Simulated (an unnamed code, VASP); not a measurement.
## Cross-check of ZnTePbO between VASP and the unnamed code

Aim: how closely do two programs agree when they are given the same cell, functional and k mesh? The cell is invented: As first built, before any earlier steps moved the atoms: it takes the ZnCdTe2 structure with some of its atoms replaced by other elements, volume scaled by an estimate. It may not be a known or stable phase. The cell comes out of the VASP series on this material, whose earlier steps may have relaxed, scaled or displaced it; both programs get it as it stands.

Program: the unnamed code. Level of theory: plane waves, with VASP 6.6.1 beside it; band structure at BLYP and single point at BLYP. Results are calculated unless marked as measured.

## Step 1: Set-up

Symmetry: R3m, No. 160, trigonal system. Conventional cell: a = 4.338 Å, b = 4.338 Å, c = 20.301 Å, α = 90.00°, β = 90.00°, γ = 120.00°. Pb has 3 O at 2.55 Å and 1 Te at 3.25 Å nearest. Nearest to Te lie 3 Zn at 2.71 Å and 1 Pb at 3.25 Å. Zn has 1 O at 2.01 Å and 3 Te at 2.71 Å nearest. Nearest to O lie 1 Zn at 2.01 Å and 3 Pb at 2.55 Å. As first built, before any earlier steps moved the atoms: sites of the ZnCdTe2 structure (space group 160) filled with other elements, volume scaled by an estimate. Farther neighbours and most contacts between anions are not listed.

As a file:

```cif
data_structure
_symmetry_space_group_name_H-M 'P 1'
_symmetry_Int_Tables_number 1
_cell_length_a 7.2156
_cell_length_b 7.2156
_cell_length_c 7.2156
_cell_angle_alpha 34.985
_cell_angle_beta 34.985
_cell_angle_gamma 34.985
_cell_volume 110.27
loop_
_atom_site_label
_atom_site_type_symbol
_atom_site_fract_x
_atom_site_fract_y
_atom_site_fract_z
_atom_site_occupancy
Pb1 Pb 0.02434 0.02434 0.02434 1
Te2 Te 0.86411 0.86411 0.86411 1
Zn3 Zn 0.48022 0.48022 0.48022 1
O4 O 0.38132 0.38132 0.38132 1
```

## Step 2: VASP: band structure, BLYP

Levels along a path test the potential and the projectors away from the mesh points.

Lines of VASP's logs that name or quote its potential files are left out.

Contents of INCAR:

```
SYSTEM = ZnTePbO
PREC = Accurate
ENCUT = 520
EDIFF = 1E-06
NELM = 100
ISMEAR = -1
SIGMA = 0.05
LREAL = .FALSE.
ALGO = Normal
GGA = B5
ALDAX = 1
AGGAX = 1
AGGAC = 1
ALDAC = 0
NBANDS = 33
LORBIT = 11
LWAVE = .FALSE.
LCHARG = .FALSE.
KPAR = 2
```

Contents of POSCAR:

```
ZnTePbO
1.0
    2.1688472546      1.2521845630      6.7670364440
   -2.1688472546      1.2521845630      6.7670364440
    0.0000000000     -2.5043691261      6.7670364440
Pb Te Zn O
1 1 1 1
Direct
    0.0243430258      0.0243430258      0.0243430258
    0.8641109757      0.8641109757      0.8641109757
    0.4802215922      0.4802215922      0.4802215922
    0.3813244062      0.3813244062      0.3813244062
```

Contents of KPOINTS:

```
Automatic mesh
0
Gamma
6 6 6
0 0 0
```

Contents of KPOINTS_OPT:

```
Line mode
16
Line-mode
Reciprocal
  0.00000000   0.00000000   0.00000000 GAMMA
  0.50000000   0.00000000   0.00000000 L

  0.50000000   0.00000000   0.00000000 L
  0.50000000   0.18949364  -0.18949364 B1

  0.81050636   0.50000000   0.18949364 B
  0.50000000   0.50000000   0.50000000 Z

  0.50000000   0.50000000   0.50000000 Z
  0.00000000   0.00000000   0.00000000 GAMMA

  0.00000000   0.00000000   0.00000000 GAMMA
  0.34474682   0.00000000  -0.34474682 X

  0.65525318   0.34474682   0.00000000 Q
  0.50000000   0.50000000   0.00000000 F

  0.50000000   0.50000000   0.00000000 F
  0.65525318   0.65525318   0.18949364 P1

  0.65525318   0.65525318   0.18949364 P1
  0.50000000   0.50000000   0.50000000 Z

  0.50000000   0.00000000   0.00000000 L
  0.81050636   0.34474682   0.34474682 P
```

PAW data sets: Pb_d, Te, Zn and O (PBE family, release 64).

Command:

```
mpirun -np 2 vasp_std
```

Numbers of over 12 decimals in the logs are rounded to 6 here.

The program printed:

```text
[banner, memory and clock lines left out]
running    2 mpi-ranks, on    1 nodes
 distrk:  each k-point on    1 cores,    2 groups
 distr:  one band on    1 cores,    1 groups

 POSCAR found type information on POSCAR PbTeZnO
 POSCAR found :  4 types and       4 ions
|                                                                             |
|               ----> ADVICE to this user running VASP <----                  |
|                                                                             |
|     You enforced a specific xc type in the INCAR file but a different       |
|     [... a line on the potential file left out ...]
|     I HOPE YOU KNOW WHAT YOU ARE DOING!                                     |
|                                                                             |

 LDA part: xc-table for (Slater(with rela. corr.)+VWN5), standard interpolation
 POSCAR, INCAR and KPOINTS ok, starting setup
 FFT: planning ... GRIDC
 FFT: planning ... GRID_SOFT
 FFT: planning ... GRID
 WAVECAR not read
 entering main loop
       N       E                     dE             d eps       ncg     rms          rms(c)
DAV:   1     0.338600168994E+03    0.33860E+03   -0.16108E+04  2112   0.122E+03
DAV:   2     0.240288143008E+02   -0.31457E+03   -0.29436E+03  2120   0.325E+02
DAV:   3    -0.156313809350E+02   -0.39660E+02   -0.38849E+02  2579   0.121E+02
DAV:   4    -0.171569008145E+02   -0.15255E+01   -0.15208E+01  2452   0.250E+01
DAV:   5    -0.172053689064E+02   -0.48468E-01   -0.48463E-01  2773   0.480E+00    0.109E+01
DAV:   6    -0.142172754908E+02    0.29881E+01   -0.91891E+00  3381   0.435E+01    0.671E+00
DAV:   7    -0.139435060767E+02    0.27377E+00   -0.39156E+00  2261   0.102E+01    0.310E+00
DAV:   8    -0.139204328784E+02    0.23073E-01   -0.67164E-01  2362   0.420E+00    0.124E+00
DAV:   9    -0.139202191866E+02    0.21369E-03   -0.39457E-02  2484   0.160E+00    0.487E-01
DAV:  10    -0.139213833890E+02   -0.11642E-02   -0.14673E-02  2618   0.108E+00    0.242E-01
DAV:  11    -0.139209013176E+02    0.48207E-03   -0.33490E-03  2669   0.384E-01    0.540E-02
DAV:  12    -0.139209681077E+02   -0.66790E-04   -0.67728E-04  2302   0.158E-01    0.401E-02
DAV:  13    -0.139209633344E+02    0.47734E-05   -0.47641E-05  2682   0.458E-02    0.205E-02
DAV:  14    -0.139209662914E+02   -0.29570E-05   -0.52884E-06  2200   0.157E-02    0.152E-02
DAV:  15    -0.139209629167E+02    0.33746E-05   -0.11819E-05  2895   0.280E-02    0.199E-03
DAV:  16    -0.139209630408E+02   -0.12413E-06   -0.16859E-06  1998   0.669E-03
   1 F= -.13920963E+02 E0= -.13920963E+02  d E =-.723818E-07
 Start KPOINTS_OPT (optional k-point list driver)
k-point batch [1-32\144]
       N       E                     dE             ncg
DAV:   1     0.481045209373E+04   -0.21919E+05     2112
DAV:   2    -0.508580742759E+04   -0.98963E+04     2161
DAV:   3    -0.629917181715E+04   -0.12134E+04     2544
DAV:   4    -0.634671016924E+04   -0.47538E+02     2520
DAV:   5    -0.634826538020E+04   -0.15552E+01     2992
DAV:   6    -0.634830703701E+04   -0.41657E-01     2631
DAV:   7    -0.634830936431E+04   -0.23273E-02     3207
DAV:   8    -0.634830937924E+04   -0.14933E-04     2154
DAV:   9    -0.634830937986E+04   -0.61823E-06     1806
[...]
k-point batch [129-144\144]
       N       E                     dE             ncg
DAV:   1     0.130639586759E+05   -0.15752E+05     1056
DAV:   2     0.811263979522E+04   -0.49513E+04     1056
DAV:   3     0.752767706726E+04   -0.58496E+03     1325
DAV:   4     0.750475335739E+04   -0.22924E+02     1200
DAV:   5     0.750401197795E+04   -0.74138E+00     1440
DAV:   6     0.750398252926E+04   -0.29449E-01     1331
DAV:   7     0.750398123851E+04   -0.12907E-02     1592
DAV:   8     0.750398123098E+04   -0.75379E-05     1142
DAV:   9     0.750398123082E+04   -0.15513E-06      944
```

OUTCAR, selected parts (step 2):

```text
ion  position               nearest neighbor table
   1  0.024  0.024  0.024-   4 2.55   4 2.55   4 2.55   2 3.25   3 3.53   3 3.53   3 3.53
   2  0.864  0.864  0.864-   3 2.71   3 2.71   3 2.71   1 3.25
   3  0.480  0.480  0.480-   4 2.01   2 2.71   2 2.71   2 2.71   1 3.53   1 3.53   1 3.53
   4  0.381  0.381  0.381-   3 2.01   1 2.55   1 2.55   1 2.55

  LATTYP: Found a trigonal (rhomboedric) cell.
 ALAT       =     7.2155836097
 COS(alpha) =     0.8193054678

 Subroutine GETGRP returns: Found  6 space group operations
 (whereof  6 operations were pure point group operations)

The static configuration has the point symmetry C_3v.

 Found     32 irreducible k-points:

   k-points           NKPTS =     32   k-points in BZ     NKDIM =     32   number of bands    NBANDS=     33

   dimension x,y,z NGX =    54 NGY =   54 NGZ =   54
   dimension x,y,z NGXF=   108 NGYF=  108 NGZF=  108

   ENCUT  =  520.0 eV  38.22 Ry    6.18 a.u.  13.42 13.42 13.42*2*pi/ulx,y,z

   NELECT =      38.0000    total number of electrons

 k-points in reciprocal lattice and weights: Automatic mesh
   0.00000000  0.00000000  0.00000000       0.005
   0.16666667  0.00000000 -0.00000000       0.028
   0.33333333  0.00000000  0.00000000       0.028
   0.50000000  0.00000000  0.00000000       0.014
   0.16666667  0.16666667 -0.00000000       0.028
   0.33333333  0.16666667  0.00000000       0.056
   0.50000000  0.16666667  0.00000000       0.056
  -0.33333333  0.16666667 -0.00000000       0.056
  -0.16666667  0.16666667  0.00000000       0.028
[...]
-0.33333333  0.50000000  0.33333333       0.028
   0.50000000  0.50000000  0.50000000       0.005

 average (electrostatic) potential at core
       1 -94.2991       2 -90.3959       3 -35.4545       4 -71.3230

 E-fermi :   4.0712

 k-point     1 :       0.0000    0.0000    0.0000
  band No.  band energies     occupation
    ...
     15       0.9238      2.00000
     16       0.9238      2.00000
     17       2.2195      2.00000
     18       3.3679      2.00000
     19       3.3679      2.00000
     20       5.5254      0.00000
     21       7.0134      0.00000
     22       7.3503      0.00000
     23       7.3503      0.00000
     24       8.6974      0.00000
    ...

 k-point     2 :       0.1667    0.0000   -0.0000
  band No.  band energies     occupation
    ...
     15       0.7796      2.00000
     16       1.0160      2.00000
     17       2.0636      2.00000
     18       2.2632      2.00000
     19       3.0579      2.00000
     20       6.2710      0.00000
     21       6.6176      0.00000
     22       7.0999      0.00000
     23       7.5247      0.00000
     24       8.6693      0.00000
    ...

 k-point     3 :       0.3333    0.0000    0.0000
  band No.  band energies     occupation
    ...
     15       0.4281      2.00000
     16       0.5133      2.00000
     17       1.3403      2.00000
     18       2.4531      2.00000
     19       2.5541      2.00000
     20       5.5537      0.00000
     21       6.3956      0.00000
     22       6.8879      0.00000
     23       7.8281      0.00000
     24       8.9558      0.00000
    ...

  Total       -0.0064721     -0.0064721     -0.0043532      0.0000000      0.0000000      0.0000000
  in kB       -0.0940394     -0.0940394     -0.0632516      0.0000000      0.0000000      0.0000000
  external PRESSURE =      -0.0837768 kB  Pullay stress =       0.0000000 kB

  energy-cutoff  :      520.00
  volume of cell :      110.27
      direct lattice vectors                 reciprocal lattice vectors
     2.168847255  1.252184563  6.767036444     0.230537212  0.133100720  0.049258392
    -2.168847255  1.252184563  6.767036444    -0.230537212  0.133100720  0.049258392
     0.000000000 -2.504369126  6.767036444     0.000000000 -0.266201440  0.049258392

 POSITION                                       TOTAL-FORCE (eV/Angst)
 -----------------------------------------------------------------------------------
      0.00000     -0.00000      0.49419         0.000000     -0.000000      0.007781
      0.00000     -0.00000     17.54241         0.000000     -0.000000      0.004570
      0.00000     -0.00000      9.74903         0.000000      0.000000     -0.008999
      0.00000     -0.00000      7.74131         0.000000      0.000000     -0.003351
 -----------------------------------------------------------------------------------
    total drift:                               -0.000000     -0.000000      0.001723

  FREE ENERGIE OF THE ION-ELECTRON SYSTEM (eV)
  ---------------------------------------------------
  free  energy   TOTEN  =       -13.9209630408 eV

  energy  without entropy=      -13.9209629685  energy(sigma->0) =      -13.92096300

 total charge
# of ion       s       p       d       tot
------------------------------------------
    1        1.482   0.453   9.840  11.775
    2        1.369   2.059   0.019   3.446
    3        0.536   0.413   9.795  10.744
    4        1.571   3.320   0.000   4.891
--------------------------------------------------
tot          4.958   6.244  19.653  30.856

[... 3 further parts left out ...]
```

Spin-orbit coupling is off here; with elements this heavy it splits and shifts levels by tenths of an eV or more.

[end of part 1 of 2]

[Lines on the potential files, build, host, timing and source positions are cut from VASP's logs without a mark.]

[Logs are printed without paths, hosts, clocks, repeated set-up lines and the standing remarks that a program may print on its own settings, such as how far it seeks lower states.]

[Hosts, paths, dates, database ids (printed as entryN), source tags and the programs' standing remarks are cut or masked in the printed files.]
